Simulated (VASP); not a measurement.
# Na2LuAgCl6 (Fm-3m) in VASP: single point with LDA

Aim: the single point of Na2LuAgCl6 with LDA.

All numbers are computed with VASP 6.6.1; they aren't measurements. Logs are shortened: lines on timing, memory, paths and dates and some standing lists are left out, and cuts for length are marked.

## (1) The cell of the first run

The structure is cubic, space group Fm-3m (No. 225). Conventional cell: a = 10.523 Å, b = 10.523 Å, c = 10.523 Å, α = 90.00°, β = 90.00°, γ = 90.00°. Na (site symmetry -43m) has 12 Cl at 3.72 Å and 4 Lu at 4.56 Å and 4 Ag at 4.56 Å within 4.9 Å. Lu (site symmetry m-3m) has 6 Cl at 2.56 Å within 3.4 Å. Within 3.6 Å of Ag (site symmetry m-3m) lie 6 Cl at 2.70 Å. Within 3.4 Å of Cl (site symmetry 4mm) lie 1 Lu at 2.56 Å and 1 Ag at 2.70 Å.

## (2) Single point, LDA

Input file INCAR:

```
SYSTEM = Na2LuAgCl6
PREC     = Accurate       ! precision mode
ENCUT    = 520            ! plane-wave cutoff, eV
EDIFF    = 1E-6           ! SCF threshold, eV
ISMEAR   = 0              ! smearing method
SIGMA    = 0.01           ! smearing width, eV
LREAL    = .FALSE.        ! projectors in reciprocal space
LASPH    = .TRUE.         ! aspherical terms in the spheres
NELM     = 60             ! most SCF steps
ALGO     = Normal         ! electronic algorithm
ISIF     = 2              ! what is computed and relaxed
LWAVE    = .FALSE.        ! write WAVECAR
LCHARG   = .FALSE.        ! write CHGCAR
GGA      = CA             ! functional
NBANDS   = 57             ! bands
```

Input file KPOINTS:

```
Automatic mesh
0
G
  3 3 3
  0 0 0
```

Input file POSCAR:

```
Na2LuAgCl6
1.0
    0.0000000000      5.2612660000      5.2612660000
    5.2612660000      0.0000000000      5.2612660000
    5.2612660000      5.2612660000      0.0000000000
Na Lu Ag Cl
2 1 1 6
Direct
    0.7500000000      0.7500000000      0.7500000000
    0.2500000000      0.2500000000      0.2500000000
    0.0000000000      0.0000000000      0.0000000000
    0.5000000000      0.5000000000      0.5000000000
    0.7565200000      0.2434800000      0.2434800000
    0.2434800000      0.2434800000      0.7565200000
    0.2434800000      0.7565200000      0.7565200000
    0.2434800000      0.7565200000      0.2434800000
    0.7565200000      0.2434800000      0.7565200000
    0.7565200000      0.7565200000      0.2434800000
```

Potentials or basis: VASP PAW PBE potentials, release 64 (Na_pv, Lu, Ag, Cl).

Started as:

```bash
$ cat potpaw_PBE.64/Na_pv/POTCAR potpaw_PBE.64/Lu/POTCAR potpaw_PBE.64/Ag/POTCAR potpaw_PBE.64/Cl/POTCAR > POTCAR
$ mpirun -np 1 vasp_std > vasp.out
```

OUTCAR:

```text
SYSTEM = Na2LuAgCl6
   PREC = Accurate
   ENCUT = 520
   EDIFF = 1E-6
   ISMEAR = 0
   LREAL = .FALSE.
   LASPH = .TRUE.
   NELM = 60
   ISIF = 2
   GGA = CA

 ion  position               nearest neighbor table
   1  0.750  0.750  0.750-
   2  0.250  0.250  0.250-
   3  0.000  0.000  0.000-   5 2.56   6 2.56   7 2.56   8 2.56   9 2.56  10 2.56
   4  0.500  0.500  0.500-   5 2.70   6 2.70   7 2.70   8 2.70   9 2.70  10 2.70
   5  0.757  0.243  0.243-   3 2.56   4 2.70
   6  0.243  0.243  0.757-   3 2.56   4 2.70
   7  0.243  0.757  0.757-   3 2.56   4 2.70
   8  0.243  0.757  0.243-   3 2.56   4 2.70
   9  0.757  0.243  0.757-   3 2.56   4 2.70
  10  0.757  0.757  0.243-   3 2.56   4 2.70

  LATTYP: Found a face centered cubic cell.
 ALAT       =    10.5225320000

  Lattice vectors:

 A1 = (   0.0000000000,   5.2612660000,   5.2612660000)
 A2 = (   5.2612660000,   0.0000000000,   5.2612660000)
 A3 = (   5.2612660000,   5.2612660000,   0.0000000000)

Analysis of symmetry for initial positions (statically):
=====================================================================
 Subroutine PRICEL returns:
 Original cell was already a primitive cell.

 Routine SETGRP: Setting up the symmetry group for a
 face centered cubic supercell.

 Subroutine GETGRP returns: Found 48 space group operations
 (whereof 48 operations were pure point group operations)
 out of a pool of 48 trial point group operations.

The static configuration has the point symmetry O_h .

Analysis of symmetry for dynamics (positions and initial velocities):
=====================================================================
 Subroutine PRICEL returns:
 Original cell was already a primitive cell.

 Routine SETGRP: Setting up the symmetry group for a
 face centered cubic supercell.

 Subroutine GETGRP returns: Found 48 space group operations
 (whereof 48 operations were pure point group operations)
 out of a pool of 48 trial point group operations.

The dynamic configuration has the point symmetry O_h .

 Subroutine INISYM returns: Found 48 space group operations
 (whereof 48 operations are pure point group operations),
 and found     1 'primitive' translations

----------------------------------------------------------------------------------------

                                     Primitive cell

  volume of cell :     291.2734

  direct lattice vectors                    reciprocal lattice vectors
     0.000000000  5.261266000  5.261266000    -0.095034161  0.095034161  0.095034161
     5.261266000  0.000000000  5.261266000     0.095034161 -0.095034161  0.095034161
     5.261266000  5.261266000  0.000000000     0.095034161  0.095034161 -0.095034161

  length of vectors
     7.440553732  7.440553732  7.440553732     0.164603995  0.164603995  0.164603995

  position of ions in fractional coordinates (direct lattice)
     0.750000000  0.750000000  0.750000000
     0.250000000  0.250000000  0.250000000
     0.000000000  0.000000000  0.000000000
     0.500000000  0.500000000  0.500000000
     0.756520000  0.243480000  0.243480000
     0.243480000  0.243480000  0.756520000
     0.243480000  0.756520000  0.756520000
     0.243480000  0.756520000  0.243480000
     0.756520000  0.243480000  0.756520000
     0.756520000  0.756520000  0.243480000

  ion indices of the primitive-cell ions
   primitive index   ion index
                 1           1
                 2           2
                 3           3
                 4           4
                 5           5
                 6           6
                 7           7
                 8           8
                 9           9
                10          10

----------------------------------------------------------------------------------------

 KPOINTS: Automatic mesh

Automatic generation of k-mesh.
 Grid dimensions read from file:
 generate k-points for:    3    3    3

 Generating k-lattice:

  Cartesian coordinates                     Fractional coordinates (reciprocal lattice)
    -0.031678054  0.031678054  0.031678054     0.333333333  0.000000000  0.000000000
     0.031678054 -0.031678054  0.031678054     0.000000000  0.333333333  0.000000000
     0.031678054  0.031678054 -0.031678054     0.000000000  0.000000000  0.333333333

  Length of vectors
     0.054867998  0.054867998  0.054867998

  Shift w.r.t. Gamma in fractional coordinates (k-lattice)
     0.000000000  0.000000000  0.000000000

 Subroutine IBZKPT returns following result:
 ===========================================

 Found      4 irreducible k-points:

 Following reciprocal coordinates:
            Coordinates               Weight
  0.000000  0.000000  0.000000      1.000000
  0.333333  0.000000  0.000000      8.000000
  0.333333  0.333333  0.000000      6.000000
 -0.333333  0.333333  0.000000     12.000000
   k-points           NKPTS =      4   k-points in BZ     NKDIM =      4   number of bands    NBANDS=     57
   number of dos      NEDOS =    301   number of ions     NIONS =     10
   total plane-waves  NPLWV = 175616
   dimension x,y,z NGX =    56 NGY =   56 NGZ =   56
   dimension x,y,z NGXF=   112 NGYF=  112 NGZF=  112
   ions per type =               2   1   1   6
   NGX,Y,Z   is equivalent  to a cutoff of  12.51, 12.51, 12.51 a.u.
   NGXF,Y,Z  is equivalent  to a cutoff of  25.02, 25.02, 25.02 a.u.
 SYSTEM =  Na2LuAgCl6
   PREC   = accura    normal or accurate (medium, high low for compatibility)
   ISTART =      0    job   : 0-new  1-cont  2-samecut
   ICHARG =      2    charge: 1-file 2-atom 10-const
   ISPIN  =      1    spin polarized calculation?
   LNONCOLLINEAR =      F non collinear calculations
   LSORBIT =      F    spin-orbit coupling
   LASPH  =      T    aspherical Exc in radial PAW
   ENCUT  =  520.0 eV  38.22 Ry    6.18 a.u.  13.83 13.83 13.83*2*pi/ulx,y,z
   NELM   =     60;   NELMIN=  2; NELMDL= -5     # of ELM steps
   EDIFF  = 0.1E-05   stopping-criterion for ELM
   LREAL  =      F    real-space projection
   EDIFFG = 0.1E-04   stopping-criterion for IOM
   NSW    =      0    number of steps for IOM
   IBRION =     -1    ionic relax: 0-MD 1-quasi-New 2-CG
   NFREE  =      0    steps in history (QN), initial steepest desc. (CG)
   ISIF   =      2    stress and relaxation
   ISYM   =      2    0-nonsym 1-usesym 2-fastsym
   POTIM  = 0.5000    time-step for ionic-motion
   TEBEG  =    0.0;   TEEND  =   0.0 temperature during run
   PSTRESS=    0.0 pullay stress
   NELECT =      92.0000    total number of electrons
   NUPDOWN=      -1.0000    fix difference up-down
   EMIN   =  10.00;   EMAX   =-10.00  energy-range for DOS
   EFERMI =   0.00;   METHOD = LEGACY
   ISMEAR =     0;   SIGMA  =   0.01  broadening in eV -4-tet -1-fermi 0-gaus
   EFERMI_NEDOS =   21; number of points for ismear=-14 and -15
   IALGO  =     38    algorithm
   IMIX   =      4    mixing-type and parameters
     AMIX     =   0.40;   BMIX     =  1.00
     AMIX_MAG =   1.60;   BMIX_MAG =  1.00
  volume/ion in A,a.u.               =      29.13       196.56
  Fermi-wavevector in a.u.,A,eV,Ry     =   1.114903  2.106862 16.912168  1.243009
  Thomas-Fermi vector in A             =   2.251503
   LORBIT       =      0    0 simple, 1 ext, 2 COOP (PROOUT), +10 PAW based schemes
   GGA     = CA    functional components
   LHFCALC =     F    Hartree Fock is set to
   AEXX    =    0.0000 exact exchange contribution
   IVDW    =     0    specifies the selected vdW correction
   LEPSILON=     F    determine dielectric tensor
   LRPA    =     F    only Hartree local field effects (RPA)
 non-spin polarized calculation
 Gauss-broadening in eV      SIGMA  =   0.01
  energy-cutoff  :      520.00
  volume of cell :      291.27
 maximum number of plane-waves:      7873
   NGX = 27   NGY = 27   NGZ = 27

 number of electron      91.9999995 magnetization

 Free energy of the ion-electron system (eV)
  ---------------------------------------------------
  ext. energy  EPLUGINS =         0.00000000
  ---------------------------------------------------
  free energy    TOTEN  =       -40.77601299 eV

  energy without entropy =      -40.77601299  energy(sigma->0) =      -40.77601299

 E-fermi :   0.0110     XC(G=0):  -8.2107

 val. band max:       -0.1961362066   @ k =   0.3333   0.0000   0.0000
 cond. band min:       2.4655502357   @ k =   0.0000   0.0000   0.0000
 fundamental gap:      2.6616864423
 Fermi energy:         0.0109691845

 k-point     1 :       0.0000    0.0000    0.0000
  band No.  band energies     occupation
      1     -54.6549      2.00000
      2     -25.6100      2.00000
      3     -25.6100      2.00000
      4     -25.6100      2.00000
      5     -23.8499      2.00000
      6     -23.8499      2.00000
[... 49 lines left out ...]
     56       6.8083      0.00000
     57       6.8083      0.00000

 k-point     2 :       0.3333    0.0000    0.0000
  band No.  band energies     occupation
      1     -54.6549      2.00000
      2     -25.6101      2.00000
      3     -25.6100      2.00000
      4     -25.6100      2.00000
      5     -23.8498      2.00000
      6     -23.8498      2.00000
[... 49 lines left out ...]
     56       6.8944      0.00000
     57       6.8949      0.00000

 k-point     3 :       0.3333    0.3333    0.0000
  band No.  band energies     occupation
      1     -54.6549      2.00000
      2     -25.6100      2.00000
      3     -25.6100      2.00000
      4     -25.6100      2.00000
      5     -23.8499      2.00000
      6     -23.8499      2.00000
[... 49 lines left out ...]
     56       6.7428      0.00000
     57       7.0505      0.00000

 k-point     4 :      -0.3333    0.3333    0.0000
  band No.  band energies     occupation
      1     -54.6549      2.00000
      2     -25.6101      2.00000
      3     -25.6100      2.00000
      4     -25.6100      2.00000
      5     -23.8499      2.00000
      6     -23.8499      2.00000
[... 49 lines left out ...]
     56       6.6376      0.00000
     57       6.7678      0.00000

------------------------ aborting loop because EDIFF is reached ----------------------------------------

  FORCE on cell =-STRESS in cart. coord.  units (eV):
  Direction    XX          YY          ZZ          XY          YZ          ZX
  --------------------------------------------------------------------------------------
  -------------------------------------------------------------------------------------
  Total       -5.1134884     -5.1134884     -5.1134884      0.0000000      0.0000000     -0.0000000
  in kB      -28.1272378    -28.1272378    -28.1272378      0.0000000      0.0000000     -0.0000000
  external PRESSURE =     -28.1272378 kB  Pullay stress =       0.0000000 kB

 VOLUME and BASIS-vectors are now :
 -----------------------------------------------------------------------------
  energy-cutoff  :      520.00
  volume of cell :      291.27
      direct lattice vectors                 reciprocal lattice vectors
     0.000000000  5.261266000  5.261266000    -0.095034161  0.095034161  0.095034161
     5.261266000  0.000000000  5.261266000     0.095034161 -0.095034161  0.095034161
     5.261266000  5.261266000  0.000000000     0.095034161  0.095034161 -0.095034161

 POSITION                                       TOTAL-FORCE (eV/Angst)
 -----------------------------------------------------------------------------------
      7.89190      7.89190      7.89190         0.000000      0.000000      0.000000
      2.63063      2.63063      2.63063         0.000000      0.000000     -0.000000
      0.00000      0.00000      0.00000         0.000000      0.000000      0.000000
      5.26127      5.26127      5.26127         0.000000      0.000000      0.000000
      2.56203      5.26127      5.26127         0.081037      0.000000      0.000000
      5.26127      5.26127      2.56203         0.000000      0.000000      0.081037
      7.96051      5.26127      5.26127        -0.081037      0.000000      0.000000
      5.26127      2.56203      5.26127         0.000000      0.081037      0.000000
      5.26127      7.96051      5.26127         0.000000     -0.081037      0.000000
      5.26127      5.26127      7.96051         0.000000      0.000000     -0.081037
 -----------------------------------------------------------------------------------
    total drift:                               -0.000000     -0.000000      0.000000

  FREE ENERGIE OF THE ION-ELECTRON SYSTEM (eV)
  ---------------------------------------------------
  free  energy   TOTEN  =       -40.7760129856 eV

  energy  without entropy=      -40.7760129856  energy(sigma->0) =      -40.77601299
```

Wall time 1.8 min (1 thread of Intel Xeon Platinum 8375C at 2.90GHz (Ice Lake), shared host); peak memory 0.35 GiB.

Results:

```yaml
Free_energy: -40.7760 eV
Pressure: -2.8 GPa
Largest_force: 0.081 eV/Å
Band_gap_on_the_k_mesh: 2.66 eV, indirect (least direct gap 3.07 eV)
```

Forces on the atoms (eV/Å):
```
Na   0.000  0.000  0.000
Na   0.000  0.000  0.000
Lu   0.000  0.000  0.000
Ag   0.000  0.000  0.000
Cl   0.081  0.000  0.000
Cl   0.000  0.000  0.081
Cl  -0.081  0.000  0.000
Cl   0.000  0.081  0.000
Cl   0.000 -0.081  0.000
Cl   0.000  0.000 -0.081
```

Levels at points of the mesh, in eV from the valence-band top:
| k point | band 44 | band 45 | band 46 | band 47 | band 48 | band 49 |
| --- | --- | --- | --- | --- | --- | --- |
| (0.00, 0.00, 0.00) | -0.89 | -0.41 | -0.41 | 2.66 | 3.84 | 3.95 |

Caveat: the PAW data sets were made with another functional, which shifts forces and pressure a little; spin-orbit coupling is left out, which moves the levels of the heavy elements. A k mesh can miss the band edges.
